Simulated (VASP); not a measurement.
# Si (I4_1/amd) in VASP: further runs, part 2 of 2

VASP 6.6.1. The steps go on from the part before.

## (4) Single point, r2SCAN

POSCAR

```
Si
1.0
    0.0000000000      2.8666325898      2.4366377013
    2.8666325898      0.0000000000      2.4366377013
    2.8666325898      2.8666325898      0.0000000000
Si
2
Direct
    0.5000000000      0.5000000000      0.5000000000
    0.7500000000      0.7500000000      0.7500000000
```

INCAR.step1

```
SYSTEM = Si
PREC = Accurate ; ENCUT = 520
ISMEAR = 0 ; SIGMA = 0.05
LREAL = .FALSE. ; LASPH = .TRUE.
NELM = 100 ; NBANDS = 11
GGA = PE ; ALGO = Normal
EDIFF = 1E-4 ; LWAVE = .TRUE.
LCHARG = .FALSE.
```

INCAR.step2

```
SYSTEM = Si
PREC = Accurate ; ENCUT = 520
EDIFF = 1E-7 ; ISMEAR = 0
SIGMA = 0.05 ; LREAL = .FALSE.
LASPH = .TRUE. ; NELM = 100
ALGO = Normal ; ISIF = 2
LWAVE = .FALSE. ; LCHARG = .FALSE.
METAGGA = R2SCAN ; LMIXTAU = .TRUE.
NBANDS = 11 ; ISTART = 1
```

KPOINTS

```
regular mesh
0
G
  10 10 10
  0 0 0
```

Potentials or basis: VASP PAW PBE potentials, release 64 (Si).

Run with:

```console
$ cat potpaw_PBE.64/Si/POTCAR > POTCAR
$ cp INCAR.step1 INCAR
$ mpirun -np 1 vasp_std > vasp.out
$ cp INCAR.step2 INCAR
$ mpirun -np 1 vasp_std > vasp.out
```

OUTCAR:

```text
SYSTEM = Si
   PREC = Accurate
   ENCUT = 520
   EDIFF = 1E-7
   ISMEAR = 0
   LREAL = .FALSE.
   LASPH = .TRUE.
   NELM = 100
   ISIF = 2
   METAGGA = R2SCAN
   ISTART = 1

 ion  position               nearest neighbor table
   1  0.500  0.500  0.500-   2 2.36   2 2.36   2 2.36   2 2.36
   2  0.750  0.750  0.750-   1 2.36   1 2.36   1 2.36   1 2.36

  LATTYP: Found a body centered tetragonal cell.
 ALAT       =     4.0540306868
 C/A-ratio  =     1.2020815280

  Lattice vectors:

 A1 = (   0.0000000000,  -2.8666325898,  -2.4366377013)
 A2 = (   0.0000000000,   2.8666325898,  -2.4366377013)
 A3 = (   2.8666325898,   0.0000000000,   2.4366377013)

Analysis of symmetry for initial positions (statically):
=====================================================================
 Subroutine PRICEL returns:
 Original cell was already a primitive cell.

 Routine SETGRP: Setting up the symmetry group for a
 body centered tetragonal supercell.

 Subroutine GETGRP returns: Found 16 space group operations
 (whereof  8 operations were pure point group operations)
 out of a pool of 16 trial point group operations.

The static configuration has the point symmetry D_2d.
 The point group associated with its full space group is D_4h.

Analysis of symmetry for dynamics (positions and initial velocities):
=====================================================================
 Subroutine PRICEL returns:
 Original cell was already a primitive cell.

 Routine SETGRP: Setting up the symmetry group for a
 body centered tetragonal supercell.

 Subroutine GETGRP returns: Found 16 space group operations
 (whereof  8 operations were pure point group operations)
 out of a pool of 16 trial point group operations.

The dynamic configuration has the point symmetry D_2d.
 The point group associated with its full space group is D_4h.

 Subroutine INISYM returns: Found 16 space group operations
 (whereof  8 operations are pure point group operations),
 and found     1 'primitive' translations

[... 120 lines left out ...]
   LHFCALC =     F    Hartree Fock is set to
   AEXX    =    0.0000 exact exchange contribution
   IVDW    =     0    specifies the selected vdW correction
   LEPSILON=     F    determine dielectric tensor
   LRPA    =     F    only Hartree local field effects (RPA)
 non-spin polarized calculation
 Gauss-broadening in eV      SIGMA  =   0.05
  energy-cutoff  :      520.00
  volume of cell :       40.05
 maximum number of plane-waves:      1098
   NGX = 13   NGY = 13   NGZ = 15

 number of electron       8.0000000 magnetization

 Free energy of the ion-electron system (eV)
  ---------------------------------------------------
  ext. energy  EPLUGINS =         0.00000000
  ---------------------------------------------------
  free energy    TOTEN  =       -17.35887562 eV

  energy without entropy =      -17.35847288  energy(sigma->0) =      -17.35867425

 E-fermi :   5.9013     XC(G=0):  -9.8834

 val. band max:        5.8948794568   @ k =   0.5000   0.4000   0.0000
 cond. band min:       6.0263022279   @ k =   0.4000   0.3000   0.0000
 fundamental gap:      0.1314227710
 Fermi energy:         5.9012887050

 k-point     1 :       0.0000    0.0000    0.0000
  band No.  band energies     occupation
      1      -6.7555      2.00000
      2       5.4433      2.00000
      3       5.4433      2.00000
      4       6.4700      0.00000
      5       8.2004      0.00000
      6       8.8893      0.00000
      7       8.8893      0.00000
      8       9.4711      0.00000
      9      12.4686      0.00000
     10      14.5205      0.00000
     11      14.8258      0.00000
[... 309 lines left out ...]
 k-point    24 :       0.4000    0.3000    0.0000
  band No.  band energies     occupation
      1      -4.0797      2.00000
      2       0.5430      2.00000
      3       2.4905      2.00000
      4       2.5049      2.00000
      5       6.0263      0.00041
      6       7.9878      0.00000
      7      12.9604      0.00000
      8      13.2338      0.00000
      9      16.3983      0.00000
     10      17.6927      0.00000
     11      19.5641      0.00000

 [... further k-points ...]

------------------------ aborting loop because EDIFF is reached ----------------------------------------

  FORCE on cell =-STRESS in cart. coord.  units (eV):
  Direction    XX          YY          ZZ          XY          YZ          ZX
  --------------------------------------------------------------------------------------
  -------------------------------------------------------------------------------------
  Total       -1.1492423     -1.1492423      1.8881985      0.0000000      0.0000000      0.0000000
  in kB      -45.9787502    -45.9787502     75.5428230      0.0000000      0.0000000      0.0000000
  external PRESSURE =      -5.4715591 kB  Pullay stress =       0.0000000 kB

 VOLUME and BASIS-vectors are now :
 -----------------------------------------------------------------------------
  energy-cutoff  :      520.00
  volume of cell :       40.05
      direct lattice vectors                 reciprocal lattice vectors
     0.000000000  2.866632590  2.436637701    -0.174420678  0.174420678  0.205200798
     2.866632590  0.000000000  2.436637701     0.174420678 -0.174420678  0.205200798
     2.866632590  2.866632590  0.000000000     0.174420678  0.174420678 -0.205200798

 POSITION                                       TOTAL-FORCE (eV/Angst)
 -----------------------------------------------------------------------------------
      2.86663      2.86663      2.43664        -0.000000      0.000000      0.000000
      4.29995      4.29995      3.65496         0.000000     -0.000000      0.000000
 -----------------------------------------------------------------------------------
    total drift:                                0.000000      0.000000     -0.000000

  FREE ENERGIE OF THE ION-ELECTRON SYSTEM (eV)
  ---------------------------------------------------
  free  energy   TOTEN  =       -17.3588756152 eV

  energy  without entropy=      -17.3584728818  energy(sigma->0) =      -17.35867425
```

OSZICAR.step1:

```text
N       E                     dE             d eps       ncg     rms          rms(c)
DAV:   1     0.847584142838E+01    0.84758E+01   -0.33418E+03  2244   0.592E+02
DAV:   2    -0.102791709980E+02   -0.18755E+02   -0.18141E+02  2903   0.863E+01
DAV:   3    -0.108424209449E+02   -0.56325E+00   -0.56166E+00  2949   0.134E+01
DAV:   4    -0.108464709229E+02   -0.40500E-02   -0.40494E-02  2686   0.140E+00
DAV:   5    -0.108465115598E+02   -0.40637E-04   -0.40637E-04  2929   0.133E-01    0.475E+00
DAV:   6    -0.107296318521E+02    0.11688E+00   -0.66895E-02  2562   0.106E+00    0.288E+00
DAV:   7    -0.106774208131E+02    0.52211E-01   -0.12435E-01  2579   0.154E+00    0.180E-01
DAV:   8    -0.106782105086E+02   -0.78970E-03   -0.59367E-03  2555   0.410E-01    0.825E-02
DAV:   9    -0.106783121144E+02   -0.10161E-03   -0.17276E-04  2728   0.820E-02    0.663E-02
DAV:  10    -0.106783313432E+02   -0.19229E-04   -0.36840E-05  1499   0.321E-02
   1 F= -.10678331E+02 E0= -.10678146E+02  d E =-.370504E-03
```

Wall time 4.1 min (1 thread of Intel Xeon Platinum 8259CL at 2.50GHz (Skylake/Cascade Lake), shared host); peak memory 0.18 GiB.

What came out:

* Free energy: -17.3589 eV
* Pressure: -0.5 GPa
* Band gap on the k mesh: zero (band 4 reaches 6.47 eV, above the bottom of band 5 at 5.54 eV)

Caveat: the PAW data sets were made with another functional, which shifts forces and pressure a little.

## (5) Single point, r2SCAN

POSCAR

```
Si
1.0
    0.0000000000      2.5553551053      3.0664261264
    2.5553551053      0.0000000000      3.0664261264
    2.5553551053      2.5553551053      0.0000000000
Si
2
Direct
    0.5000000000      0.5000000000      0.5000000000
    0.7500000000      0.7500000000      0.7500000000
```

INCAR.step1

```
SYSTEM = Si
PREC = Accurate
ENCUT = 520
ISMEAR = 0
SIGMA = 0.05
LREAL = .FALSE.
LASPH = .TRUE.
NELM = 60
NBANDS = 11
GGA = PE
ALGO = Normal
EDIFF = 1E-4
LWAVE = .TRUE.
LCHARG = .FALSE.
```

INCAR.step2

```
SYSTEM = Si
PREC = Accurate
ENCUT = 520
EDIFF = 1E-6
ISMEAR = 0
SIGMA = 0.05
LREAL = .FALSE.
LASPH = .TRUE.
NELM = 60
ALGO = Normal
ISIF = 2
LWAVE = .FALSE.
LCHARG = .FALSE.
METAGGA = R2SCAN
LMIXTAU = .TRUE.
NBANDS = 11
ISTART = 1
```

KPOINTS is that of step 4.

Potentials or basis: VASP PAW PBE potentials, release 64 (Si).

Run with:

```console
$ cat potpaw_PBE.64/Si/POTCAR > POTCAR
$ cp INCAR.step1 INCAR
$ mpirun -np 1 vasp_std > vasp.out
$ cp INCAR.step2 INCAR
$ mpirun -np 1 vasp_std > vasp.out
```

OUTCAR:

```text
SYSTEM = Si
   PREC = Accurate
   ENCUT = 520
   EDIFF = 1E-6
   ISMEAR = 0
   LREAL = .FALSE.
   LASPH = .TRUE.
   NELM = 60
   ISIF = 2
   METAGGA = R2SCAN
   ISTART = 1

 ion  position               nearest neighbor table
   1  0.500  0.500  0.500-   2 2.37   2 2.37   2 2.37   2 2.37
   2  0.750  0.750  0.750-   1 2.37   1 2.37   1 2.37   1 2.37

  LATTYP: Found a body centered tetragonal cell.
 ALAT       =     3.6138178466
 C/A-ratio  =     1.6970562749

  Lattice vectors:

 A1 = (  -2.5553551053,   0.0000000000,   3.0664261264)
 A2 = (   2.5553551053,   0.0000000000,   3.0664261264)
 A3 = (   0.0000000000,   2.5553551053,  -3.0664261264)

Analysis of symmetry for initial positions (statically):
=====================================================================
 Subroutine PRICEL returns:
 Original cell was already a primitive cell.

 Routine SETGRP: Setting up the symmetry group for a
 body centered tetragonal supercell.

 Subroutine GETGRP returns: Found 16 space group operations
 (whereof  8 operations were pure point group operations)
 out of a pool of 16 trial point group operations.

The static configuration has the point symmetry D_2d.
 The point group associated with its full space group is D_4h.

Analysis of symmetry for dynamics (positions and initial velocities):
=====================================================================
 Subroutine PRICEL returns:
 Original cell was already a primitive cell.

 Routine SETGRP: Setting up the symmetry group for a
 body centered tetragonal supercell.

 Subroutine GETGRP returns: Found 16 space group operations
 (whereof  8 operations were pure point group operations)
 out of a pool of 16 trial point group operations.

The dynamic configuration has the point symmetry D_2d.
 The point group associated with its full space group is D_4h.

 Subroutine INISYM returns: Found 16 space group operations
 (whereof  8 operations are pure point group operations),
 and found     1 'primitive' translations

----------------------------------------------------------------------------------------

[... 123 lines left out ...]
 non-spin polarized calculation
 Gauss-broadening in eV      SIGMA  =   0.05
  energy-cutoff  :      520.00
  volume of cell :       40.05
 maximum number of plane-waves:      1099
 NGX is ok and might be reduce to    30
   NGX = 15   NGY = 15   NGZ = 13

 number of electron       8.0000000 magnetization

 Free energy of the ion-electron system (eV)
  ---------------------------------------------------
  ext. energy  EPLUGINS =         0.00000000
  ---------------------------------------------------
  free energy    TOTEN  =       -17.19791342 eV

  energy without entropy =      -17.19769211  energy(sigma->0) =      -17.19780277

 E-fermi :   6.2756     XC(G=0):  -9.8858

 val. band max:        6.2655301704   @ k =   0.5000   0.0000   0.5000
 cond. band min:       6.3550249880   @ k =  -0.1000   0.1000   0.0000
 fundamental gap:      0.0894948176
 Fermi energy:         6.2756343792

 k-point     1 :       0.0000    0.0000    0.0000
  band No.  band energies     occupation
      1      -6.7409      2.00000
      2       4.6796      2.00000
      3       6.3810      0.00289
      4       6.3810      0.00289
      5       8.4687      0.00000
      6       8.4687      0.00000
      7       8.9450      0.00000
      8       9.1484      0.00000
      9      12.5044      0.00000
     10      14.5528      0.00000
     11      14.9813      0.00000
[... 309 lines left out ...]
 k-point    24 :       0.4000    0.3000    0.0000
  band No.  band energies     occupation
      1      -4.8434      2.00000
      2      -0.7289      2.00000
      3       3.4602      2.00000
      4       4.2308      2.00000
      5       8.1645      0.00000
      6       9.2486      0.00000
      7      12.6715      0.00000
      8      13.3513      0.00000
      9      16.0680      0.00000
     10      17.4967      0.00000
     11      18.1258      0.00000

 [... further k-points ...]

------------------------ aborting loop because EDIFF is reached ----------------------------------------

  FORCE on cell =-STRESS in cart. coord.  units (eV):
  Direction    XX          YY          ZZ          XY          YZ          ZX
  --------------------------------------------------------------------------------------
  -------------------------------------------------------------------------------------
  Total        1.9470669      1.9470669     -4.2170071      0.0000000     -0.0000000     -0.0000000
  in kB       77.8980225     77.8980225   -168.7135224      0.0000000     -0.0000000     -0.0000000
  external PRESSURE =      -4.3058258 kB  Pullay stress =       0.0000000 kB

 VOLUME and BASIS-vectors are now :
 -----------------------------------------------------------------------------
  energy-cutoff  :      520.00
  volume of cell :       40.05
      direct lattice vectors                 reciprocal lattice vectors
     0.000000000  2.555355105  3.066426126    -0.195667521  0.195667521  0.163056268
     2.555355105  0.000000000  3.066426126     0.195667521 -0.195667521  0.163056268
     2.555355105  2.555355105  0.000000000     0.195667521  0.195667521 -0.163056268

 POSITION                                       TOTAL-FORCE (eV/Angst)
 -----------------------------------------------------------------------------------
      2.55536      2.55536      3.06643         0.000000      0.000000      0.000000
      3.83303      3.83303      4.59964        -0.000000     -0.000000      0.000000
 -----------------------------------------------------------------------------------
    total drift:                                0.000000     -0.000000     -0.000000

  FREE ENERGIE OF THE ION-ELECTRON SYSTEM (eV)
  ---------------------------------------------------
  free  energy   TOTEN  =       -17.1979134221 eV

  energy  without entropy=      -17.1976921099  energy(sigma->0) =      -17.19780277
```

OUTCAR.step1:

```text
SYSTEM = Si
   PREC = Accurate
   ENCUT = 520
   ISMEAR = 0
   LREAL = .FALSE.
   LASPH = .TRUE.
[... 561 lines left out ...]
      2.55536      2.55536      3.06643        -0.000000     -0.000000      0.000000
      3.83303      3.83303      4.59964         0.000000      0.000000      0.000000
 -----------------------------------------------------------------------------------
    total drift:                                0.000000     -0.000000     -0.000000

  FREE ENERGIE OF THE ION-ELECTRON SYSTEM (eV)
  ---------------------------------------------------
  free  energy   TOTEN  =       -10.5284251057 eV

  energy  without entropy=      -10.5275870609  energy(sigma->0) =      -10.52800608
```

OSZICAR.step1:

```text
N       E                     dE             d eps       ncg     rms          rms(c)
DAV:   1     0.838429799543E+01    0.83843E+01   -0.32785E+03  2244   0.586E+02
DAV:   2    -0.101580323416E+02   -0.18542E+02   -0.17830E+02  3038   0.851E+01
DAV:   3    -0.106951344458E+02   -0.53710E+00   -0.53557E+00  2851   0.129E+01
DAV:   4    -0.106992484909E+02   -0.41140E-02   -0.41133E-02  2799   0.143E+00
DAV:   5    -0.106992857002E+02   -0.37209E-04   -0.37209E-04  2871   0.124E-01    0.473E+00
DAV:   6    -0.105802324204E+02    0.11905E+00   -0.68250E-02  2587   0.107E+00    0.286E+00
DAV:   7    -0.105276393293E+02    0.52593E-01   -0.12509E-01  2603   0.155E+00    0.183E-01
DAV:   8    -0.105283835488E+02   -0.74422E-03   -0.65035E-03  2543   0.423E-01    0.905E-02
DAV:   9    -0.105284251057E+02   -0.41557E-04   -0.25964E-04  2746   0.905E-02
   1 F= -.10528425E+02 E0= -.10528006E+02  d E =-.838045E-03
```

Run time: 3.7 min. Hardware: 1 thread of Intel Xeon Platinum 8259CL at 2.50GHz (Skylake/Cascade Lake), shared host; peak memory 0.18 GiB.

Results:

| Property | Result |
| --- | --- |
| Free energy | -17.1979 eV |
| Pressure | -0.4 GPa |
| Band gap on the k mesh | zero (band 4 reaches 6.38 eV, above the bottom of band 5 at 6.07 eV) |

Levels at points of the mesh, in eV from the Fermi level:
| k point | band 1 | band 2 | band 3 | band 4 | band 5 | band 6 | band 7 | band 8 | band 9 |
| --- | --- | --- | --- | --- | --- | --- | --- | --- | --- |
| (0.00, 0.00, 0.00) | -13.02 | -1.60 | 0.11 | 0.11 | 2.19 | 2.19 | 2.67 | 2.87 | 6.23 |
| (0.50, 0.00, 0.00) | -10.51 | -7.74 | -2.73 | -0.69 | 0.30 | 3.65 | 3.88 | 8.16 | 9.93 |
| (0.50, 0.50, 0.00) | -9.38 | -9.38 | -2.42 | -2.42 | 1.53 | 1.53 | 10.30 | 10.30 | 10.47 |
| (0.50, 0.00, 0.50) | -8.22 | -8.22 | -3.87 | -3.87 | -0.01 | -0.01 | 8.20 | 8.20 | 10.32 |

Caveat: the PAW data sets were made with another functional, which shifts forces and pressure a little.

## (6) Summary

| cell | gap on the mesh (eV) | pressure (GPa) |
| --- | --- | --- |
| a = 3.733, b = 3.733, c = 4.311 Å, angles 54.7, 54.7, 70.5°, 2 atoms | none | -4.0 |
| a = 4.190, b = 4.190, c = 3.421 Å, angles 65.9, 65.9, 48.2°, 2 atoms | none | -2.8 |
| a = 3.762, b = 3.762, c = 4.054 Å, angles 57.4, 57.4, 65.2°, 2 atoms | none | -0.5 |
| a = 3.992, b = 3.992, c = 3.614 Å, angles 63.1, 63.1, 53.8°, 2 atoms | none | -0.4 |

Alike in all rows: task single point; level r2SCAN; potentials or basis VASP PAW PBE potentials, release 64 (Si); no spin polarisation; k mesh 10 × 10 × 10; cutoff (eV) 520; smearing gaussian 0.05 eV.

Caveats: the PAW data sets were made with another functional, which shifts forces and pressure a little.

Total energies depend on the potentials used, so only differences within one code and one set of settings carry meaning.
